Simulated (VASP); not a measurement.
# Zn3Cr (Pm-3m) in VASP: single point with PBEsol

Aim: the single point of Zn3Cr with PBEsol.

All numbers are computed with VASP 6.6.1; they aren't measurements. Logs are shortened: lines on timing, memory, paths and dates and some standing lists are left out, and cuts for length are marked.

## Step 1: The cell of the first run

It takes space group Pm-3m (No. 221, cubic). Conventional cell: a = 3.778 Å, b = 3.778 Å, c = 3.778 Å, α = 90.00°, β = 90.00°, γ = 90.00°. Within 3.5 Å of Zn (site symmetry 4/mmm) lie 8 Zn at 2.67 Å and 4 Cr at 2.67 Å. Zn (site symmetry 4/mmm) has 8 Zn at 2.67 Å and 4 Cr at 2.67 Å within 3.5 Å. Cr (site symmetry m-3m) has 12 Zn at 2.67 Å within 3.5 Å.

## Step 2: Single point, PBEsol

File INCAR:

```
SYSTEM = Zn3Cr
PREC = Accurate
ENCUT = 520
EDIFF = 1E-6
ISMEAR = -1
SIGMA = 0.1
LREAL = .FALSE.
LASPH = .TRUE.
NELM = 60
ALGO = Normal
ISIF = 2
LWAVE = .FALSE.
LCHARG = .TRUE.
GGA = PS
LELF = .TRUE.
LVHAR = .TRUE.
NBANDS = 58
```

File KPOINTS:

```
Automatic mesh
0
G
  3 6 6
  0 0 0
```

File POSCAR:

```
Zn3Cr
1.0
    7.5555160000      0.0000000000      0.0000000000
    0.0000000000      3.7777580000      0.0000000000
    0.0000000000      0.0000000000      3.7777580000
Zn Cr
6 2
Direct
    0.0000000000      0.5000000000      0.5000000000
    0.2500000000      0.0000000000      0.5000000000
    0.2500000000      0.5000000000      0.0000000000
    0.5000000000      0.5000000000      0.5000000000
    0.7500000000      0.0000000000      0.5000000000
    0.7500000000      0.5000000000      0.0000000000
    0.0000000000      0.0000000000      0.0000000000
    0.5000000000      0.0000000000      0.0000000000
```

Potentials or basis: VASP PAW PBE potentials, release 64 (Zn, Cr_pv).

Run with:

```
$ cat potpaw_PBE.64/Zn/POTCAR potpaw_PBE.64/Cr_pv/POTCAR > POTCAR
$ mpirun -np 1 vasp_std > vasp.out
```

OUTCAR:

```text
SYSTEM = Zn3Cr
   PREC = Accurate
   ENCUT = 520
   EDIFF = 1E-6
   ISMEAR = -1
   LREAL = .FALSE.
   LASPH = .TRUE.
   NELM = 60
   ISIF = 2
   GGA = PS

 ion  position               nearest neighbor table
   1  0.000  0.500  0.500-   2 2.67   3 2.67   5 2.67   6 2.67   7 2.67   3 2.67   6 2.67   7 2.67
                             2 2.67   5 2.67   7 2.67   7 2.67
   2  0.250  0.000  0.500-   1 2.67   3 2.67   4 2.67   7 2.67   8 2.67   3 2.67   7 2.67   8 2.67
                             1 2.67   3 2.67   4 2.67   3 2.67
   3  0.250  0.500  0.000-   1 2.67   2 2.67   4 2.67   7 2.67   8 2.67   1 2.67   2 2.67   4 2.67
                             2 2.67   7 2.67   8 2.67   2 2.67
   4  0.500  0.500  0.500-   2 2.67   3 2.67   5 2.67   6 2.67   8 2.67   3 2.67   6 2.67   8 2.67
                             2 2.67   5 2.67   8 2.67   8 2.67
   5  0.750  0.000  0.500-   1 2.67   4 2.67   6 2.67   7 2.67   8 2.67   6 2.67   7 2.67   8 2.67
                             1 2.67   4 2.67   6 2.67   6 2.67
   6  0.750  0.500  0.000-   1 2.67   4 2.67   5 2.67   7 2.67   8 2.67   1 2.67   4 2.67   5 2.67
                             5 2.67   7 2.67   8 2.67   5 2.67
   7  0.000  0.000  0.000-   1 2.67   2 2.67   3 2.67   5 2.67   6 2.67   1 2.67   2 2.67   5 2.67
                             1 2.67   3 2.67   6 2.67   1 2.67
   8  0.500  0.000  0.000-   2 2.67   3 2.67   4 2.67   5 2.67   6 2.67   2 2.67   4 2.67   5 2.67
                             3 2.67   4 2.67   6 2.67   4 2.67

  LATTYP: Found a simple tetragonal cell.
 ALAT       =     3.7777580000
 C/A-ratio  =     2.0000000000

  Lattice vectors:

 A1 = (   0.0000000000,   3.7777580000,   0.0000000000)
 A2 = (   0.0000000000,   0.0000000000,   3.7777580000)
 A3 = (   7.5555160000,   0.0000000000,   0.0000000000)

Analysis of symmetry for initial positions (statically):
=====================================================================
 Subroutine PRICEL returns following result:

  LATTYP: Found a simple cubic cell.
 ALAT       =     3.7777580000

  Lattice vectors:

 A1 = (   3.7777580000,   0.0000000000,   0.0000000000)
 A2 = (   0.0000000000,   3.7777580000,   0.0000000000)
 A3 = (   0.0000000000,   0.0000000000,   3.7777580000)

   2 primitive cells build up your supercell.

 Routine SETGRP: Setting up the symmetry group for a
 simple tetragonal supercell.

 Subroutine GETGRP returns: Found 16 space group operations
 (whereof 16 operations were pure point group operations)
 out of a pool of 16 trial point group operations.

The static configuration has the point symmetry D_4h.

Analysis of symmetry for dynamics (positions and initial velocities):
=====================================================================
 Subroutine PRICEL returns following result:

  LATTYP: Found a simple cubic cell.
 ALAT       =     3.7777580000

  Lattice vectors:

 A1 = (   3.7777580000,   0.0000000000,   0.0000000000)
 A2 = (   0.0000000000,   3.7777580000,   0.0000000000)
 A3 = (   0.0000000000,   0.0000000000,   3.7777580000)

   2 primitive cells build up your supercell.

 Routine SETGRP: Setting up the symmetry group for a
 simple tetragonal supercell.

 Subroutine GETGRP returns: Found 16 space group operations
 (whereof 16 operations were pure point group operations)
 out of a pool of 16 trial point group operations.

The dynamic configuration has the point symmetry D_4h.

 Subroutine INISYM returns: Found 16 space group operations
 (whereof 16 operations are pure point group operations),
 and found     2 'primitive' translations

----------------------------------------------------------------------------------------

                                     Primitive cell

  volume of cell :      53.9141

  direct lattice vectors                    reciprocal lattice vectors
     3.777758000  0.000000000  0.000000000     0.264707268  0.000000000  0.000000000
     0.000000000  3.777758000  0.000000000     0.000000000  0.264707268  0.000000000
     0.000000000  0.000000000  3.777758000     0.000000000  0.000000000  0.264707268

  length of vectors
     3.777758000  3.777758000  3.777758000     0.264707268  0.264707268  0.264707268

  position of ions in fractional coordinates (direct lattice)
     0.000000000  0.500000000  0.500000000
     0.500000000  0.000000000  0.500000000
     0.500000000  0.500000000  0.000000000
     0.000000000  0.000000000  0.000000000

  ion indices of the primitive-cell ions
   primitive index   ion index
                 1           1
                 2           2
                 3           3
                 4           7

----------------------------------------------------------------------------------------

 KPOINTS: Automatic mesh

Automatic generation of k-mesh.
 Grid dimensions read from file:
 generate k-points for:    3    6    6

 Generating k-lattice:

  Cartesian coordinates                     Fractional coordinates (reciprocal lattice)
     0.044117878  0.000000000  0.000000000     0.333333333  0.000000000  0.000000000
     0.000000000  0.044117878  0.000000000     0.000000000  0.166666667  0.000000000
     0.000000000  0.000000000  0.044117878     0.000000000  0.000000000  0.166666667

  Length of vectors
     0.044117878  0.044117878  0.044117878

  Shift w.r.t. Gamma in fractional coordinates (k-lattice)
     0.000000000  0.000000000  0.000000000

 Subroutine IBZKPT returns following result:
 ===========================================

 Found     20 irreducible k-points:

 Following reciprocal coordinates:
            Coordinates               Weight
  0.000000  0.000000  0.000000      1.000000
  0.333333  0.000000  0.000000      2.000000
  0.000000  0.166667  0.000000      4.000000
  0.333333  0.166667  0.000000      8.000000
  0.000000  0.333333  0.000000      4.000000
  0.333333  0.333333  0.000000      8.000000
[... 12 lines left out ...]
  0.000000  0.500000  0.500000      1.000000
  0.333333  0.500000  0.500000      2.000000
   k-points           NKPTS =     20   k-points in BZ     NKDIM =     20   number of bands    NBANDS=     58
   number of dos      NEDOS =    301   number of ions     NIONS =      8
   total plane-waves  NPLWV =  43904
   dimension x,y,z NGX =    56 NGY =   28 NGZ =   28
   dimension x,y,z NGXF=   112 NGYF=   56 NGZF=   56
   ions per type =               6   2
   NGX,Y,Z   is equivalent  to a cutoff of  12.32, 12.32, 12.32 a.u.
   NGXF,Y,Z  is equivalent  to a cutoff of  24.64, 24.64, 24.64 a.u.
 SYSTEM =  Zn3Cr
   PREC   = accura    normal or accurate (medium, high low for compatibility)
   ISTART =      0    job   : 0-new  1-cont  2-samecut
   ICHARG =      2    charge: 1-file 2-atom 10-const
   ISPIN  =      1    spin polarized calculation?
   LNONCOLLINEAR =      F non collinear calculations
   LSORBIT =      F    spin-orbit coupling
   LASPH  =      T    aspherical Exc in radial PAW
   ENCUT  =  520.0 eV  38.22 Ry    6.18 a.u.  14.05  7.02  7.02*2*pi/ulx,y,z
   NELM   =     60;   NELMIN=  2; NELMDL= -5     # of ELM steps
   EDIFF  = 0.1E-05   stopping-criterion for ELM
   LREAL  =      F    real-space projection
   EDIFFG = 0.1E-04   stopping-criterion for IOM
   NSW    =      0    number of steps for IOM
   IBRION =     -1    ionic relax: 0-MD 1-quasi-New 2-CG
   NFREE  =      0    steps in history (QN), initial steepest desc. (CG)
   ISIF   =      2    stress and relaxation
   ISYM   =      2    0-nonsym 1-usesym 2-fastsym
   POTIM  = 0.5000    time-step for ionic-motion
   TEBEG  =    0.0;   TEEND  =   0.0 temperature during run
   PSTRESS=    0.0 pullay stress
   NELECT =      96.0000    total number of electrons
   NUPDOWN=      -1.0000    fix difference up-down
   EMIN   =  10.00;   EMAX   =-10.00  energy-range for DOS
   EFERMI =   0.00;   METHOD = LEGACY
   ISMEAR =    -1;   SIGMA  =   0.10  broadening in eV -4-tet -1-fermi 0-gaus
   EFERMI_NEDOS =   21; number of points for ismear=-14 and -15
   IALGO  =     38    algorithm
   IMIX   =      4    mixing-type and parameters
     AMIX     =   0.40;   BMIX     =  1.00
     AMIX_MAG =   1.60;   BMIX_MAG =  1.00
  volume/ion in A,a.u.               =      13.48        90.96
  Fermi-wavevector in a.u.,A,eV,Ry     =   1.574905  2.976139 33.746893  2.480327
  Thomas-Fermi vector in A             =   2.675969
   LORBIT       =      0    0 simple, 1 ext, 2 COOP (PROOUT), +10 PAW based schemes
   GGA     = PS    functional components
   LHFCALC =     F    Hartree Fock is set to
   AEXX    =    0.0000 exact exchange contribution
   IVDW    =     0    specifies the selected vdW correction
   LEPSILON=     F    determine dielectric tensor
   LRPA    =     F    only Hartree local field effects (RPA)
 non-spin polarized calculation
  energy-cutoff  :      520.00
  volume of cell :      107.83
 maximum number of plane-waves:      2924
   NGX = 29   NGY = 15   NGZ = 15

 number of electron      96.0000095 magnetization

 Free energy of the ion-electron system (eV)
  ---------------------------------------------------
  ext. energy  EPLUGINS =         0.00000000
  ---------------------------------------------------
  free energy    TOTEN  =       -29.17654471 eV

  energy without entropy =      -29.01255765  energy(sigma->0) =      -29.09455118

 E-fermi :   4.7237     XC(G=0): -12.4926

 val. band max:        4.7183065641   @ k =   0.3333   0.1667   0.0000
 cond. band min:       4.8355309129   @ k =   0.3333   0.0000   0.0000
 fundamental gap:      0.1172243488
 Fermi energy:         4.7236778158

 k-point     1 :       0.0000    0.0000    0.0000
  band No.  band energies     occupation
      1     -38.0117      2.00000
      2     -38.0036      2.00000
      3     -38.0036      2.00000
      4     -38.0036      2.00000
      5     -38.0034      2.00000
      6     -38.0034      2.00000
[... 50 lines left out ...]
     57       9.2491      0.00000
     58       9.6391      0.00000

 k-point     2 :       0.3333    0.0000    0.0000
  band No.  band energies     occupation
      1     -38.0096      2.00000
      2     -38.0056      2.00000
      3     -38.0035      2.00000
      4     -38.0035      2.00000
      5     -38.0034      2.00000
      6     -38.0034      2.00000
[... 50 lines left out ...]
     57       9.8818      0.00000
     58      10.0454      0.00000

 k-point     3 :       0.0000    0.1667    0.0000
  band No.  band energies     occupation
      1     -38.0114      2.00000
      2     -38.0056      2.00000
      3     -38.0052      2.00000
      4     -38.0035      2.00000
      5     -38.0035      2.00000
      6     -38.0033      2.00000
[... 972 lines left out ...]
      3     -38.0096      2.00000
      4     -38.0096      2.00000
      5     -38.0096      2.00000
      6     -38.0031      2.00000
[... 50 lines left out ...]
     57       7.4435      0.00000
     58       8.0323      0.00000

 k-point    20 :       0.3333    0.5000    0.5000
  band No.  band energies     occupation
      1     -38.0104      2.00000
      2     -38.0104      2.00000
      3     -38.0099      2.00000
      4     -38.0099      2.00000
      5     -38.0080      2.00000
      6     -38.0047      2.00000
[... 50 lines left out ...]
     57       7.9944      0.00000
     58       8.6758      0.00000

------------------------ aborting loop because EDIFF is reached ----------------------------------------

  FORCE on cell =-STRESS in cart. coord.  units (eV):
  Direction    XX          YY          ZZ          XY          YZ          ZX
  --------------------------------------------------------------------------------------
  -------------------------------------------------------------------------------------
  Total       -4.3961735     -4.3960179     -4.3960179      0.0000000      0.0000000      0.0000000
  in kB      -65.3210281    -65.3187156    -65.3187156      0.0000000      0.0000000      0.0000000
  external PRESSURE =     -65.3194864 kB  Pullay stress =       0.0000000 kB

 VOLUME and BASIS-vectors are now :
 -----------------------------------------------------------------------------
  energy-cutoff  :      520.00
  volume of cell :      107.83
      direct lattice vectors                 reciprocal lattice vectors
     7.555516000  0.000000000  0.000000000     0.132353634  0.000000000  0.000000000
     0.000000000  3.777758000  0.000000000     0.000000000  0.264707268  0.000000000
     0.000000000  0.000000000  3.777758000     0.000000000  0.000000000  0.264707268

 POSITION                                       TOTAL-FORCE (eV/Angst)
 -----------------------------------------------------------------------------------
      0.00000      1.88888      1.88888         0.000000      0.000000     -0.000000
      1.88888      0.00000      1.88888         0.000000      0.000000      0.000000
      1.88888      1.88888      0.00000         0.000000      0.000000     -0.000000
      3.77776      1.88888      1.88888         0.000000     -0.000000     -0.000000
      5.66664      0.00000      1.88888        -0.000000      0.000000      0.000000
      5.66664      1.88888      0.00000        -0.000000     -0.000000     -0.000000
      0.00000      0.00000      0.00000         0.000000      0.000000     -0.000000
      3.77776      0.00000      0.00000         0.000000      0.000000      0.000000
 -----------------------------------------------------------------------------------
    total drift:                                0.000000     -0.000000      0.000000

  FREE ENERGIE OF THE ION-ELECTRON SYSTEM (eV)
  ---------------------------------------------------
  free  energy   TOTEN  =       -29.1765447051 eV

  energy  without entropy=      -29.0125576491  energy(sigma->0) =      -29.09455118
```

It took 99 s on 1 thread of AMD EPYC 7R13 (Zen 3), shared host; peak memory 0.22 GiB.

What came out:

```yaml
Free_energy: -29.1765 eV
Pressure: -6.5 GPa
Band_gap_on_the_k_mesh: zero (bands 48 and 49 overlap by 1.07 eV)
```

Levels at points of the mesh, in eV from the Fermi level:
| k point | band 44 | band 45 | band 46 | band 47 | band 48 | band 49 | band 50 | band 51 | band 52 | band 53 |
| --- | --- | --- | --- | --- | --- | --- | --- | --- | --- | --- |
| (0.00, 0.00, 0.00) | -1.18 | -0.14 | -0.14 | -0.14 | 0.21 | 0.23 | 0.23 | 0.23 | 0.23 | 4.13 |
| (0.00, 0.50, 0.00) | -1.18 | -1.18 | -0.72 | -0.72 | 0.21 | 0.23 | 0.24 | 0.77 | 1.04 | 4.13 |
| (0.00, 0.50, 0.50) | -2.62 | -2.00 | -2.00 | -2.00 | -0.72 | -0.72 | 0.24 | 0.41 | 0.41 | 0.77 |

Caveat: the cell stands under tension; the PAW data sets were made with another functional, which shifts forces and pressure a little; the run has no spin polarisation.

The gap in the log of VASP goes by the Fermi energy; the results here count the filled bands.